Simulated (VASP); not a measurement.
# CdBr2 (R-3m) in VASP: further runs

The runs below take CdBr2 through single point, with r2SCAN.

Program: VASP 6.6.1. These are calculated values, not measurements. Logs are shortened: lines on timing, memory, paths and dates and some standing lists are left out, and cuts for length are marked.

## 1. The cell of the first run

The structure is trigonal, space group R-3m (No. 166). Conventional cell: a = 3.950 Å, b = 3.950 Å, c = 18.670 Å, α = 90.00°, β = 90.00°, γ = 120.00°. Within 3.6 Å of Cd (site symmetry -3m) lie 6 Br at 2.76 Å. Br (site symmetry 3m) has 3 Cd at 2.76 Å within 3.6 Å.

## 2. Single point, r2SCAN

The input, POSCAR:

```
CdBr2
1.0
    1.9750000000      1.1402700000      6.2233300000
   -1.9750000000      1.1402700000      6.2233300000
    0.0000000000     -2.2805300000      6.2233300000
Cd Br
1 2
Direct
    0.0000000000      0.0000000000      0.0000000000
    0.2500000000      0.2500000000      0.2500000000
    0.7500000000      0.7500000000      0.7500000000
```

The input, INCAR.step1:

```
PREC = Accurate
ENCUT = 520
ISMEAR = -1
SIGMA = 0.02
LREAL = False
LASPH = True
NELM = 100
NBANDS = 20
GGA = PE
ALGO = Normal
EDIFF = 1E-4
LWAVE = True
LCHARG = False
```

The input, INCAR.step2:

```
PREC = Accurate
ENCUT = 520
EDIFF = 1E-7
ISMEAR = -1
SIGMA = 0.02
LREAL = False
LASPH = True
NELM = 100
ALGO = Normal
ISIF = 2
LWAVE = False
LCHARG = True
METAGGA = R2SCAN
LMIXTAU = True
LELF = True
LVHAR = True
NBANDS = 20
ISTART = 1
```

The input, KPOINTS:

```
Automatic mesh
0
Gamma
  3 3 3
```

Potentials or basis: VASP PAW PBE potentials, release 64 (Cd, Br).

Run with:

```console
$ cat potpaw_PBE.64/Cd/POTCAR potpaw_PBE.64/Br/POTCAR > POTCAR
$ cp INCAR.step1 INCAR
$ mpirun -np 1 vasp_std > vasp.out
$ cp INCAR.step2 INCAR
$ mpirun -np 1 vasp_std > vasp.out
```

OUTCAR:

```text
PREC = Accurate
   ENCUT = 520
   EDIFF = 1E-7
   ISMEAR = -1
   LREAL = False
   LASPH = True
   NELM = 100
   ISIF = 2
   METAGGA = R2SCAN
   ISTART = 1

 ion  position               nearest neighbor table
   1  0.000  0.000  0.000-   3 2.76   2 2.76   3 2.76   3 2.76   2 2.76   2 2.76
   2  0.250  0.250  0.250-   1 2.76   1 2.76   1 2.76
   3  0.750  0.750  0.750-   1 2.76   1 2.76   1 2.76

  LATTYP: Found a trigonal (rhomboedric) cell.
 ALAT       =     6.6280221003
 COS(alpha) =     0.8224190599

  Lattice vectors:

 A1 = (   1.9750000000,   1.1402700000,   6.2233300000)
 A2 = (  -1.9750000000,   1.1402700000,   6.2233300000)
 A3 = (   0.0000000000,  -2.2805300000,   6.2233300000)

Analysis of symmetry for initial positions (statically):
=====================================================================
 Subroutine PRICEL returns:
 Original cell was already a primitive cell.

 Routine SETGRP: Setting up the symmetry group for a
 trigonal (rhombohedral) supercell.

 Subroutine GETGRP returns: Found 12 space group operations
 (whereof 12 operations were pure point group operations)
 out of a pool of 12 trial point group operations.

The static configuration has the point symmetry D_3d.

Analysis of symmetry for dynamics (positions and initial velocities):
=====================================================================
 Subroutine PRICEL returns:
 Original cell was already a primitive cell.

 Routine SETGRP: Setting up the symmetry group for a
 trigonal (rhombohedral) supercell.

 Subroutine GETGRP returns: Found 12 space group operations
 (whereof 12 operations were pure point group operations)
 out of a pool of 12 trial point group operations.

The dynamic configuration has the point symmetry D_3d.

 Subroutine INISYM returns: Found 12 space group operations
 (whereof 12 operations are pure point group operations),
 and found     1 'primitive' translations

----------------------------------------------------------------------------------------

                                     Primitive cell

  volume of cell :      84.0906

  direct lattice vectors                    reciprocal lattice vectors
     1.975000000  1.140270000  6.223330000     0.253164557  0.146164640  0.053561814
    -1.975000000  1.140270000  6.223330000    -0.253164557  0.146164640  0.053561814
     0.000000000 -2.280530000  6.223330000     0.000000000 -0.292329280  0.053562049

  length of vectors
     6.628022100  6.628022100  6.628020321     0.297195664  0.297195664  0.297195728

  position of ions in fractional coordinates (direct lattice)
     0.000000000  0.000000000  0.000000000
     0.250000000  0.250000000  0.250000000
     0.750000000  0.750000000  0.750000000

  ion indices of the primitive-cell ions
   primitive index   ion index
                 1           1
                 2           2
                 3           3

----------------------------------------------------------------------------------------

 KPOINTS: Automatic mesh

Automatic generation of k-mesh.
 Grid dimensions read from file:
 generate k-points for:    3    3    3

 Generating k-lattice:

  Cartesian coordinates                     Fractional coordinates (reciprocal lattice)
     0.084388186  0.048721547  0.017853938     0.333333333  0.000000000  0.000000000
    -0.084388186  0.048721547  0.017853938     0.000000000  0.333333333  0.000000000
     0.000000000 -0.097443093  0.017854016    -0.000000000 -0.000000000  0.333333333

  Length of vectors
     0.099065221  0.099065221  0.099065243

  Shift w.r.t. Gamma in fractional coordinates (k-lattice)
     0.000000000  0.000000000  0.000000000

 Subroutine IBZKPT returns following result:
 ===========================================

 Found      6 irreducible k-points:

 Following reciprocal coordinates:
            Coordinates               Weight
  0.000000  0.000000  0.000000      1.000000
  0.333333  0.000000  0.000000      6.000000
  0.333333  0.333333 -0.000000      6.000000
 -0.333333  0.333333  0.000000      6.000000
  0.333333  0.333333  0.333333      2.000000
 -0.333333  0.333333  0.333333      6.000000
   k-points           NKPTS =      6   k-points in BZ     NKDIM =      6   number of bands    NBANDS=     20
   number of dos      NEDOS =    301   number of ions     NIONS =      3
   total plane-waves  NPLWV = 125000
   dimension x,y,z NGX =    50 NGY =   50 NGZ =   50
   dimension x,y,z NGXF=   100 NGYF=  100 NGZF=  100
   ions per type =               1   2
   NGX,Y,Z   is equivalent  to a cutoff of  12.54, 12.54, 12.54 a.u.
   NGXF,Y,Z  is equivalent  to a cutoff of  25.08, 25.08, 25.08 a.u.
 SYSTEM =  unknown system
   PREC   = accura    normal or accurate (medium, high low for compatibility)
   ISTART =      1    job   : 0-new  1-cont  2-samecut
   ICHARG =      0    charge: 1-file 2-atom 10-const
   ISPIN  =      1    spin polarized calculation?
   LNONCOLLINEAR =      F non collinear calculations
   LSORBIT =      F    spin-orbit coupling
   LASPH  =      T    aspherical Exc in radial PAW
   ENCUT  =  520.0 eV  38.22 Ry    6.18 a.u.  12.32 12.32 12.32*2*pi/ulx,y,z
   NELM   =    100;   NELMIN=  2; NELMDL=  0     # of ELM steps
   EDIFF  = 0.1E-06   stopping-criterion for ELM
   LREAL  =      F    real-space projection
   EDIFFG = 0.1E-05   stopping-criterion for IOM
   NSW    =      0    number of steps for IOM
   IBRION =     -1    ionic relax: 0-MD 1-quasi-New 2-CG
   NFREE  =      0    steps in history (QN), initial steepest desc. (CG)
   ISIF   =      2    stress and relaxation
   ISYM   =      2    0-nonsym 1-usesym 2-fastsym
   POTIM  = 0.5000    time-step for ionic-motion
   TEBEG  =    0.0;   TEEND  =   0.0 temperature during run
   PSTRESS=    0.0 pullay stress
   NELECT =      26.0000    total number of electrons
   NUPDOWN=      -1.0000    fix difference up-down
   EMIN   =  10.00;   EMAX   =-10.00  energy-range for DOS
   EFERMI =   0.00;   METHOD = LEGACY
   ISMEAR =    -1;   SIGMA  =   0.02  broadening in eV -4-tet -1-fermi 0-gaus
   EFERMI_NEDOS =   21; number of points for ismear=-14 and -15
   IALGO  =     38    algorithm
   IMIX   =      4    mixing-type and parameters
     AMIX     =   0.40;   BMIX     =  1.00
     AMIX_MAG =   1.60;   BMIX_MAG =  1.00
  volume/ion in A,a.u.               =      28.03       189.16
  Fermi-wavevector in a.u.,A,eV,Ry     =   1.107006  2.091939 16.673434  1.225463
  Thomas-Fermi vector in A             =   2.243515
   LORBIT       =      0    0 simple, 1 ext, 2 COOP (PROOUT), +10 PAW based schemes
   METAGGA = R2SCAN    functional components
   LHFCALC =     F    Hartree Fock is set to
   AEXX    =    0.0000 exact exchange contribution
   IVDW    =     0    specifies the selected vdW correction
   LEPSILON=     F    determine dielectric tensor
   LRPA    =     F    only Hartree local field effects (RPA)
 non-spin polarized calculation
  energy-cutoff  :      520.00
  volume of cell :       84.09
 maximum number of plane-waves:      2303
 NGX is ok and might be reduce to    50
   NGX = 25   NGY = 25   NGZ = 25

 number of electron      26.0000001 magnetization

 Free energy of the ion-electron system (eV)
  ---------------------------------------------------
  ext. energy  EPLUGINS =         0.00000000
  ---------------------------------------------------
  free energy    TOTEN  =       -49.67389833 eV

  energy without entropy =      -49.67389833  energy(sigma->0) =      -49.67389833

 E-fermi :   0.1770     XC(G=0):  -9.3225

 val. band max:       -0.3535895845   @ k =   0.3333   0.3333  -0.0000
 cond. band min:       3.2047997156   @ k =   0.0000   0.0000   0.0000
 fundamental gap:      3.5583893001
 Fermi energy:         0.1769521664

 k-point     1 :       0.0000    0.0000    0.0000
  band No.  band energies     occupation
      1     -14.7256      2.00000
      2     -14.0431      2.00000
      3      -7.5767      2.00000
      4      -7.5767      2.00000
      5      -7.4284      2.00000
      6      -7.2424      2.00000
[... 12 lines left out ...]
     19      11.0937      0.00000
     20      11.0937      0.00000

 k-point     2 :       0.3333    0.0000    0.0000
  band No.  band energies     occupation
      1     -14.3241      2.00000
      2     -14.0337      2.00000
      3      -7.5058      2.00000
      4      -7.4314      2.00000
      5      -7.2878      2.00000
      6      -7.2065      2.00000
[... 12 lines left out ...]
     19       9.8727      0.00000
     20      11.1275      0.00000

 k-point     3 :       0.3333    0.3333   -0.0000
  band No.  band energies     occupation
      1     -14.2949      2.00000
      2     -14.0646      2.00000
      3      -7.5029      2.00000
      4      -7.4199      2.00000
      5      -7.2686      2.00000
      6      -7.2186      2.00000
[... 12 lines left out ...]
     19      10.3405      0.00000
     20      11.7729      0.00000

 k-point     4 :      -0.3333    0.3333    0.0000
  band No.  band energies     occupation
      1     -14.0642      2.00000
      2     -14.0642      2.00000
      3      -7.3590      2.00000
      4      -7.3525      2.00000
      5      -7.2369      2.00000
      6      -7.2352      2.00000
[... 12 lines left out ...]
     19      10.4056      0.00000
     20      11.5467      0.00000

 k-point     5 :       0.3333    0.3333    0.3333
  band No.  band energies     occupation
      1     -14.6095      2.00000
      2     -14.1869      2.00000
      3      -7.5750      2.00000
      4      -7.5750      2.00000
      5      -7.4024      2.00000
      6      -7.2422      2.00000
[... 12 lines left out ...]
     19      10.4847      0.00000
     20      11.4082      0.00000

 k-point     6 :      -0.3333    0.3333    0.3333
  band No.  band energies     occupation
      1     -14.2283      2.00000
      2     -14.1334      2.00000
      3      -7.5026      2.00000
      4      -7.4387      2.00000
      5      -7.2846      2.00000
      6      -7.2219      2.00000
[... 12 lines left out ...]
     19       9.9462      0.00000
     20      11.1249      0.00000

------------------------ aborting loop because EDIFF is reached ----------------------------------------

  FORCE on cell =-STRESS in cart. coord.  units (eV):
  Direction    XX          YY          ZZ          XY          YZ          ZX
  --------------------------------------------------------------------------------------
  -------------------------------------------------------------------------------------
  Total        1.5744482      1.5744479      1.1255655      0.0000000      0.0000006      0.0000000
  in kB       29.9979344     29.9979283     21.4453790      0.0000000      0.0000115      0.0000000
  external PRESSURE =      27.1470806 kB  Pullay stress =       0.0000000 kB

 VOLUME and BASIS-vectors are now :
 -----------------------------------------------------------------------------
  energy-cutoff  :      520.00
  volume of cell :       84.09
      direct lattice vectors                 reciprocal lattice vectors
     1.975000000  1.140270000  6.223330000     0.253164557  0.146164640  0.053561814
    -1.975000000  1.140270000  6.223330000    -0.253164557  0.146164640  0.053561814
     0.000000000 -2.280530000  6.223330000     0.000000000 -0.292329280  0.053562049

 POSITION                                       TOTAL-FORCE (eV/Angst)
 -----------------------------------------------------------------------------------
      0.00000      0.00000      0.00000         0.000000     -0.000000     -0.000000
      0.00000      0.00000      4.66750         0.000000     -0.000000     -0.169639
      0.00000      0.00001     14.00249         0.000000      0.000000      0.169639
 -----------------------------------------------------------------------------------
    total drift:                               -0.000000     -0.000000     -0.000000

  FREE ENERGIE OF THE ION-ELECTRON SYSTEM (eV)
  ---------------------------------------------------
  free  energy   TOTEN  =       -49.6738983285 eV

  energy  without entropy=      -49.6738983285  energy(sigma->0) =      -49.67389833
```

Run time: 85 s. Hardware: 1 thread of Intel Xeon Platinum 8488C (Sapphire Rapids), shared host; peak memory 0.37 GiB.

What came out:

| Item | Value |
| --- | --- |
| Free energy | -49.6739 eV |
| Pressure | 2.7 GPa |
| Largest force | 0.170 eV/Å |
| Band gap on the k mesh | 3.56 eV (least direct gap 3.69 eV) |

Forces on the atoms (eV/Å):
```
Cd   0.000  0.000  0.000
Br   0.000  0.000 -0.170
Br   0.000  0.000  0.170
```

Levels at points of the mesh, in eV from the valence-band top:
| k point | band 11 | band 12 | band 13 | band 14 | band 15 | band 16 |
| --- | --- | --- | --- | --- | --- | --- |
| (0.00, 0.00, 0.00) | -0.14 | -0.13 | -0.13 | 3.56 | 6.01 | 8.73 |

Caveat: the k points lie up to 0.62 Å⁻¹ apart; the PAW data sets were made with another functional, which shifts forces and pressure a little.

(Part 1 of 2 ends here.)
